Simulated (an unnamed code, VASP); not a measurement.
# NiO: VASP beside the unnamed code, part 2 of 2

One calculation is typed for both programs; each brings its own data sets. How far apart do they land? The cell is taken from a series of runs on this material, whose earlier steps may have relaxed, scaled, displaced or heated it; both programs get it as it stands.

VASP 6.6.1 and the unnamed code.

So far: The starting structure; the unnamed code: relaxation of cell and atoms, PBE with D4.

**3. VASP: relaxation of cell and atoms, PBE with D4**

Level of this step: PBE with D4, spin-polarised from a ferromagnetic start; plane waves and PAW (Ni, O) (VASP).

The same cell, functional, mesh and smearing now go to VASP, with its own data sets.

Lines of VASP's logs that name or quote its potential files are left out.

INCAR reads:

```
SYSTEM = NiO
PREC = Accurate
ENCUT = 600
EDIFF = 1E-07
NELM = 200
ISMEAR = -1
SIGMA = 0.05
LREAL = .FALSE.
ALGO = Normal
GGA = PE
IVDW = 13
NBANDS = 16
ISPIN = 2
MAGMOM = 1.42 0.28
LASPH = .TRUE.
LMAXMIX = 4
LORBIT = 11
LWAVE = .FALSE.
LCHARG = .FALSE.
ISIF = 3
IBRION = 2
NSW = 80
EDIFFG = -0.005
GGA_COMPAT = .FALSE.
NELMIN = 4
KPAR = 2
```

POSCAR reads:

```
NiO
1.0
    0.0000000000      2.0893050000      2.0893050000
    2.0893050000      0.0000000000      2.0893050000
    2.0893050000      2.0893050000      0.0000000000
Ni O
1 1
Direct
    0.0000000000      0.0000000000      0.0000000000
    0.5000000000      0.5000000000      0.5000000000
```

KPOINTS reads:

```
Automatic mesh
0
Gamma
11 11 11
0 0 0
```

PAW data sets: Ni and O (PBE family, release 64).

On the command line:

```console
$ mpirun -np 2 vasp_std
```

Numbers of over 12 decimals in the logs are rounded to 6 here.

Log:

```text
[banner, memory and clock lines left out]
running    2 mpi-ranks, on    1 nodes
 distrk:  each k-point on    1 cores,    2 groups
 distr:  one band on    1 cores,    1 groups

 POSCAR found type information on POSCAR NiO
 POSCAR found :  2 types and       2 ions
 LDA part: xc-table for (Slater+PW92), standard interpolation
 POSCAR, INCAR and KPOINTS ok, starting setup
 FFT: planning ... GRIDC
 FFT: planning ... GRID_SOFT
 FFT: planning ... GRID
 WAVECAR not read
 entering main loop
       N       E                     dE             d eps       ncg     rms          rms(c)
DAV:   1     0.849132658882E+02    0.84913E+02   -0.80676E+03  3704   0.137E+03
DAV:   2    -0.908497756941E+01   -0.93998E+02   -0.82073E+02  4008   0.268E+02
DAV:   3    -0.136776112247E+02   -0.45926E+01   -0.44825E+01  4376   0.623E+01
DAV:   4    -0.137174369657E+02   -0.39826E-01   -0.39816E-01  4368   0.564E+00
DAV:   5    -0.137183473204E+02   -0.91035E-03   -0.91035E-03  4504   0.855E-01    0.151E+01
DAV:   6    -0.126311360307E+02    0.10872E+01   -0.14361E+01  4232   0.714E+01    0.182E+01
DAV:   7    -0.114995984479E+02    0.11315E+01   -0.47817E+00  4272   0.563E+01    0.613E+00
DAV:   8    -0.114779582339E+02    0.21640E-01   -0.29895E-01  4712   0.857E+00    0.381E+00
DAV:   9    -0.114778112418E+02    0.14699E-03   -0.38605E-02  5464   0.367E+00    0.976E-01
DAV:  10    -0.114782217451E+02   -0.41050E-03   -0.62534E-03  4200   0.860E-01    0.212E-01
DAV:  11    -0.114782652388E+02   -0.43494E-04   -0.17760E-04  4648   0.155E-01    0.117E-01
DAV:  12    -0.114782707866E+02   -0.55478E-05   -0.14788E-05  4624   0.670E-02    0.341E-02
DAV:  13    -0.114782721619E+02   -0.13753E-05   -0.33886E-06  4768   0.261E-02    0.900E-03
DAV:  14    -0.114782723258E+02   -0.16388E-06   -0.88574E-07  4808   0.219E-02    0.513E-03
DAV:  15    -0.114782722901E+02    0.35697E-07   -0.22308E-07  3336   0.123E-02
   1 F= -.12094789E+02 E0= -.12089042E+02  d E =-.120948E+02  mag=     1.6916
 curvature:   0.00 expect dE= 0.000E+00 dE for cont linesearch  0.000E+00
 trial: gam= 0.00000 g(F)=  0.336E-59 g(S)=  0.757E-04 ort = 0.000E+00 (trialstep = 0.100E+01)
 search vector abs. value=  0.757E-04
 bond charge predicted
       N       E                     dE             d eps       ncg     rms          rms(c)
DAV:   1    -0.114779185213E+02    0.35380E-03   -0.93907E-03  3984   0.163E+00    0.215E-01
DAV:   2    -0.114772431511E+02    0.67537E-03   -0.18516E-03  4136   0.101E+00    0.142E-01
DAV:   3    -0.114771708403E+02    0.72311E-04   -0.31638E-04  4696   0.470E-01    0.783E-02
DAV:   4    -0.114771513549E+02    0.19485E-04   -0.52978E-05  5352   0.140E-01    0.206E-02
DAV:   5    -0.114771474077E+02    0.39472E-05   -0.59160E-06  5280   0.287E-02    0.169E-02
DAV:   6    -0.114771467862E+02    0.62152E-06   -0.19473E-06  4480   0.208E-02    0.976E-03
DAV:   7    -0.114771468338E+02   -0.47561E-07   -0.99686E-07  4808   0.186E-02
   2 F= -.12094823E+02 E0= -.12089023E+02  d E =-.342863E-04  mag=     1.6823
 trial-energy change:   -0.000034  1 .order   -0.000029   -0.000076    0.000018
 step:   0.8526(harm=  0.8094)  dis= 0.00000  next Energy=   -12.094825 (dE=-0.356E-04)
 reached required accuracy - stopping structural energy minimisation
```

From OUTCAR (step 3):

```text
ion  position               nearest neighbor table
   1  0.000  0.000  0.000-   2 2.09   2 2.09   2 2.09   2 2.09   2 2.09   2 2.09
   2  0.500  0.500  0.500-   1 2.09   1 2.09   1 2.09   1 2.09   1 2.09   1 2.09

  LATTYP: Found a face centered cubic cell.
 ALAT       =     4.1786100000

 Subroutine GETGRP returns: Found 48 space group operations
 (whereof 48 operations were pure point group operations)

The static configuration has the point symmetry O_h .

 Found     56 irreducible k-points:

   k-points           NKPTS =     56   k-points in BZ     NKDIM =     56   number of bands    NBANDS=     16

   dimension x,y,z NGX =    24 NGY =   24 NGZ =   24
   dimension x,y,z NGXF=    48 NGYF=   48 NGZF=   48

   ENCUT  =  600.0 eV  44.10 Ry    6.64 a.u.   5.90  5.90  5.90*2*pi/ulx,y,z

   NELECT =      16.0000    total number of electrons

 k-points in reciprocal lattice and weights: Automatic mesh
   0.00000000  0.00000000  0.00000000       0.001
   0.09090909  0.00000000  0.00000000       0.006
   0.18181818  0.00000000  0.00000000       0.006
   0.27272727  0.00000000  0.00000000       0.006
   0.36363636  0.00000000  0.00000000       0.006
   0.45454545  0.00000000  0.00000000       0.006
   0.09090909  0.09090909  0.00000000       0.005
   0.18181818  0.09090909  0.00000000       0.018
   0.27272727  0.09090909  0.00000000       0.018
[...]
-0.36363636  0.45454545  0.18181818       0.018
  -0.27272727  0.45454545  0.18181818       0.018

 average (electrostatic) potential at core
       1 -83.8405       2 -68.1486

 E-fermi :   7.9097

 spin component 1
 k-point     1 :       0.0000    0.0000    0.0000
  band No.  band energies     occupation
    ...
      5       4.9004      1.00000
      6       4.9004      1.00000
      7       5.2891      1.00000
      8       5.2892      1.00000
      9       5.2892      1.00000
     10       9.4496      0.00000
     11      25.7655      0.00000
     12      26.8460      0.00000
     13      26.8461      0.00000
     14      26.8461      0.00000
    ...

 k-point     2 :       0.0909    0.0000    0.0000
  band No.  band energies     occupation
    ...
      5       5.2793      1.00000
      6       5.2793      1.00000
      7       5.5695      1.00000
      8       5.7912      1.00000
      9       5.7912      1.00000
     10      10.0298      0.00000
     11      23.9109      0.00000
     12      26.5286      0.00000
     13      26.5286      0.00000
     14      27.7306      0.00000
    ...

 k-point     3 :       0.1818    0.0000    0.0000
  band No.  band energies     occupation
    ...
      5       5.4419      1.00000
      6       5.4419      1.00000
      7       5.7972      1.00000
      8       6.6173      1.00000
      9       6.6173      1.00000
     10      11.2414      0.00000
     11      21.5992      0.00000
     12      25.3476      0.00000
     13      25.3476      0.00000
     14      28.1041      0.00000
    ...

 k-point     4 :       0.2727    0.0000    0.0000
  band No.  band energies     occupation
    ...
      5       5.6515      1.00000
      6       5.6516      1.00000
      7       6.0404      1.00000
      8       7.3445      0.99999
      9       7.3446      0.99999
     10      12.4426      0.00000
     11      19.6645      0.00000
     12      23.8635      0.00000
     13      23.8635      0.00000
     14      28.3833      0.00000
    ...

 k-point     5 :       0.3636    0.0000    0.0000
  band No.  band energies     occupation
    ...
      5       5.8504      1.00000
      6       5.8505      1.00000
      7       6.3028      1.00000
      8       7.8927      0.58392
      9       7.8928      0.58368
     10      13.2327      0.00000
     11      18.4128      0.00000
     12      22.6693      0.00000
     13      22.6693      0.00000
     14      28.7721      0.00000
    ...

 k-point     6 :       0.4545    0.0000    0.0000
  band No.  band energies     occupation
    ...
      3       2.0427      1.00000
      4       2.0428      1.00000
      5       5.9719      1.00000
      6       5.9719      1.00000
      7       6.4901      1.00000
      8       8.1912      0.00357
      9       8.1913      0.00357
     10      13.4899      0.00000
     11      17.9263      0.00000
     12      22.0146      0.00000
    ...

  DFT-D4 for vdW energy calculation

  Edisp (eV):   -0.61768

  Total       0.00761     0.00761     0.00761     0.00000    -0.00000     0.00000
  in kB       0.67033     0.67033     0.67033     0.00000    -0.00000     0.00000
  external pressure =        0.67 kB  Pullay stress =        0.00 kB

  energy-cutoff  :      600.00
  volume of cell :       18.20
      direct lattice vectors                 reciprocal lattice vectors
     0.000000000  2.087675241  2.087675241    -0.239500853  0.239500853  0.239500853
     2.087675241  0.000000000  2.087675241     0.239500853 -0.239500853  0.239500853
     2.087675241  2.087675241  0.000000000     0.239500853  0.239500853 -0.239500853

 POSITION                                       TOTAL-FORCE (eV/Angst)
 -----------------------------------------------------------------------------------
      4.17535      4.17535      4.17535         0.000000      0.000000      0.000000
      2.08768      2.08768      2.08768        -0.000000     -0.000000      0.000000
 -----------------------------------------------------------------------------------
    total drift:                                0.000000     -0.000000      0.000000

  FREE ENERGIE OF THE ION-ELECTRON SYSTEM (eV)
  ---------------------------------------------------
  free  energy   TOTEN  =       -12.0948233693 eV

  energy  without entropy=      -12.0832227203  energy(sigma->0) =      -12.08902304

 reached required accuracy - stopping structural energy minimisation

 total charge
# of ion       s       p       d       tot
------------------------------------------
    1        0.332   0.405   8.254   8.990
    2        1.554   3.423   0.000   4.976
--------------------------------------------------
tot          1.885   3.827   8.254  13.967

 magnetization (x)
# of ion       s       p       d       tot
------------------------------------------
    1        0.012   0.015   1.364   1.390
    2        0.028   0.224   0.000   0.251
--------------------------------------------------
tot          0.039   0.238   1.364   1.641

[... 6 further parts left out ...]
```

CONTCAR:

```
NiO
   1.00000000000000
     0.0000000000000000    2.0876752405787014    2.0876752405787014
     2.0876752405787014    0.0000000000000000    2.0876752405787014
     2.0876752405787014    2.0876752405787014    0.0000000000000000
  Ni              O
     1     1
Direct
     1.0000000000000000    1.0000000000000000    1.0000000000000000
     0.5000000000000000    0.5000000000000000    0.5000000000000000
```

The cell holds one magnetic atom, so no antiferromagnetic order fits into it. Oxides and halides of Ni are often magnetic insulators, and a metal at this level, without U or exact exchange, may be an artefact.

**4. Differences**

Known differences besides the potentials themselves: VASP starts from the moments at which the unnamed code ended; the data sets hold 24 valence electrons in the unnamed code (on its default PAW (the set named soft_2) files) and 16 in VASP; the cutoff is 420 eV in the unnamed code and 600 eV in VASP; the unnamed code adds a Pulay correction to the stress that steers its cell, VASP none; site moments are counted in spheres of each program's own size. Total energies have different zeros and are not compared.

Compared:

```csv
quantity,unnamed code,VASP,difference
volume (Å³),18.29,18.20,+0.50 %
"edge a after relaxation, in the typed setting (Å)",2.957,2.952,+0.17 %
total moment (μB),1.75,1.68,+0.07
moment on Ni1 (μB),1.42,1.39,+0.03
moment on O2 (μB),0.28,0.25,+0.03
```

**5. The unnamed code: relaxation of cell and atoms, r2SCAN with rVV10**

The relaxed volume is the usual yardstick between codes: in a stiff, nearly cubic crystal its relative difference is about their pressure difference at one cell divided by the bulk modulus.

The cell is taken from a series of runs on this material, whose earlier steps may have relaxed, scaled, displaced or heated it; both programs get it as it stands.

input.yaml reads:

```yaml
crystal:
  lattice:
    - [0.0, 2.089305, 2.089305]
    - [2.089305, 0.0, 2.089305]
    - [2.089305, 2.089305, 0.0]
  atoms:
    - { symbol: Ni, position: [0.0, 0.0, 0.0], spin: 1.0 }
    - { symbol: O, position: [0.5, 0.5, 0.5] }
magnetization:
  spin_polarized: true
kpoints:
  mp_grid: { grid: [11, 11, 11] }
scf:
  occupations: { method: fermi_dirac, width: 0.05 }
hamiltonian:
  xc: r2scan
  pseudopotentials: { kind: paw }
  dispersion: rvv10
relax:
  f_tol: 0.01
  max_steps: 60
  cell: { stress_tol: 0.02 }
output:
  forces: true
  stress: true
```

On the command line:

```console
$ dft run input.yaml --threads 4 --pin off --max-ram 8192MiB --backend cpu --events-out ev --progress --plain --runs-dir out
```

Log:

```text
[...]
Crystal: 2 atoms, lattice volume = 18.240 Å³
Basis set: ecut = 500 eV, 459 PW (Γ), exchange–correlation on 100×100×100 points (64 copies of the dense FFT grid, shifted against one another)
Bands: 17, of which v1, the nominal top of the filled ones, is band 12 counted from 1 (11 counted from 0)
Symmetry: 48 space group operations
[...]
0.000000      -0.003280       0.000000
       -0.000000       0.000000      -0.003280
  P = ⅓ Tr σ = -0.0033 GPa (-0.033 kbar)
--- Relaxed structure (3 steps of the walk, 3 accepted, 1 SCFs on fresh bases) ---
[...]
cell:  # Å, volume = 18.2014 Å³
    - [0, 2.087814, 2.087814]
    - [2.087814, 0, 2.087814]
    - [2.087814, 2.087814, 0]
  atoms:
    - { symbol: Ni, position: [0, 0, 0] }
    - { symbol: O, position: [0.5, 0.5, 0.5] }
[key lines of the parts left out:]
SCF converged after 12 iterations
Magnetization: 2.0000 μB (13.0000 up, 11.0000 down)
Free energy (F): -6412.212013 eV
Fermi energy:    14.489393 eV
```

Wall time 9.4 s (4 threads of Arm Neoverse V1, shared host); peak memory 0.41 GiB.

**6. VASP: relaxation of cell and atoms, r2SCAN with rVV10**

The same cell, functional, mesh and smearing now go to VASP, with its own data sets.

INCAR reads:

```
SYSTEM = NiO
PREC = Accurate
ENCUT = 660
EDIFF = 1E-07
NELM = 200
ISMEAR = -1
SIGMA = 0.05
LREAL = .FALSE.
ALGO = Normal
METAGGA = R2SCAN
LUSE_VDW = .TRUE.
IVDW_NL = 2
BPARAM = 11.95
CPARAM = 0.0093
LASPH = .TRUE.
NBANDS = 17
ISPIN = 2
MAGMOM = 1.67 0.29
LMAXMIX = 4
LORBIT = 11
LWAVE = .FALSE.
LCHARG = .FALSE.
ISIF = 3
IBRION = 2
NSW = 80
EDIFFG = -0.005
GGA_COMPAT = .FALSE.
NELMIN = 4
LMIXTAU = .TRUE.
KPAR = 2
```

POSCAR is that of step 3.

KPOINTS is that of step 3.

On the command line:

```console
$ mpirun -np 2 vasp_std
```

Log:

```text
[banner, memory and clock lines left out]
running    2 mpi-ranks, on    1 nodes
[...]
|                                                                             |
|               ----> ADVICE to this user running VASP <----                  |
|                                                                             |
|     You have switched on vdW-DFT.                                           |
|     This routine was written and supplied by Jiri Klimes. We recommend      |
|     that you carefully read and cite the following publications:            |
|       J. Klimes, D.R. Bowler, A. Michelides                                 |
|          J. Phys.: Cond Matt. 22 022201 (2010)                              |
|       J. Klimes, D.R. Bowler, A. Michelides                                 |
|          Phys. Rev. B. 83, 195131 (2011)                                    |
|     and references therein.                                                 |
|                                                                             |

[...]
DAV:   5    -0.197163738363E+02    0.33481E-05   -0.12321E-06  4952   0.266E-02    0.836E-03
Total rVV10 correction in eV:      0.4000026    17.2201038
Total rVV10 correction in eV:      0.4000026    17.2201038
DAV:   6    -0.197163749960E+02   -0.11597E-05   -0.12990E-06  4953   0.149E-02    0.221E-03
Total rVV10 correction in eV:      0.4000037    17.2201038
Total rVV10 correction in eV:      0.4000037    17.2201038
DAV:   7    -0.197163745896E+02    0.40647E-06   -0.11162E-07  2265   0.574E-03    0.159E-03
Total rVV10 correction in eV:      0.4000004    17.2201038
Total rVV10 correction in eV:      0.4000004    17.2201038
DAV:   8    -0.197163748570E+02   -0.26746E-06   -0.36315E-08  1963   0.266E-03    0.486E-04
Total rVV10 correction in eV:      0.3999995    17.2201038
Total rVV10 correction in eV:      0.3999995    17.2201038
DAV:   9    -0.197163748843E+02   -0.27246E-07   -0.13467E-08  1949   0.143E-03
Total rVV10 correction in eV:      0.3999984    17.2201038
Total rVV10 correction in eV:      0.3999984    17.2201038
Total rVV10 correction in eV:      0.3999991    17.2201038
Total rVV10 correction in eV:      0.3999991    17.2201038
   3 F= -.19716375E+02 E0= -.19716372E+02  d E =-.118639E-03  mag=     2.0000
[...]
reached required accuracy - stopping structural energy minimisation
```

From OUTCAR (step 6):

```text
  Total        0.0073429      0.0073429      0.0073429      0.0000000      0.0000000     -0.0000000
  in kB        0.6470133      0.6470133      0.6470133      0.0000000      0.0000000     -0.0000000
  external PRESSURE =       0.6470133 kB  Pullay stress =       0.0000000 kB

 POSITION                                       TOTAL-FORCE (eV/Angst)
 -----------------------------------------------------------------------------------
      0.00000      0.00000      0.00000        -0.000000      0.000000     -0.000000
      2.08711      2.08711      2.08711         0.000000     -0.000000      0.000000
 -----------------------------------------------------------------------------------
    total drift:                                0.000000      0.000000      0.000000

  FREE ENERGIE OF THE ION-ELECTRON SYSTEM (eV)
  ---------------------------------------------------
  free  energy   TOTEN  =       -19.7163748843 eV

  energy  without entropy=      -19.7163690498  energy(sigma->0) =      -19.71637197

 magnetization (x)
# of ion       s       p       d       tot
------------------------------------------
    1        0.011   0.012   1.670   1.693
    2        0.029   0.248   0.000   0.276
--------------------------------------------------
tot          0.040   0.260   1.670   1.969

[... 1 part as in an earlier step ...]

[... 3 further parts left out ...]
[key lines of the parts left out:]
E-fermi :   7.9246
```

**7. Differences**

What differs besides the data sets and the points named for the pairs above, as far as they apply: VASP keeps PBE cores, the unnamed code makes them for the functional; the data sets hold 24 valence electrons in the unnamed code (on its default PAW (the set named soft_2) files) and 16 in VASP; the cutoff is 500 eV in the unnamed code and 660 eV in VASP. Total energies have different zeros and are not compared.

Compared:

```csv
quantity,unnamed code,VASP,difference
volume (Å³),18.20,18.18,+0.10 %
"edge a after relaxation, in the typed setting (Å)",2.953,2.952,+0.03 %
total moment (μB),2.00,2.00,0.00
moment on Ni1 (μB),1.67,1.69,-0.03
moment on O2 (μB),0.29,0.28,+0.01
```

**8. Summary of results**

```yaml
difference_in_volume_relaxation_of_cell_and_atoms_pbe_with_d4: 0.50 %
difference_in_volume_relaxation_of_cell_and_atoms_r2scan_with_rvv10: 0.10 %
```

The difference in volume is 0.50 % (relaxation of cell and atoms, PBE with D4), within the 1.2 % picked in this series as the mark of a large difference, as far as the stopping tolerances let one tell. The data sets hold unlike numbers of valence electrons (24 in the unnamed code and 16 in VASP), so part of the differences may come from the potentials. 2 further pairs of this series are not shown here. How closely two codes agree says nothing of how well the functional describes the real material.

[Lines on the potential files, build, host, timing and source positions are cut from VASP's logs without a mark.]

[Logs are printed without paths, hosts, clocks, repeated set-up lines and the standing remarks that a program may print on its own settings, such as how far it seeks lower states.]

[Hosts, paths, dates, database ids (printed as entryN), source tags and the programs' standing remarks are cut or masked in the printed files.]

[VASP runs that did not converge can be left out without a line of their own.]
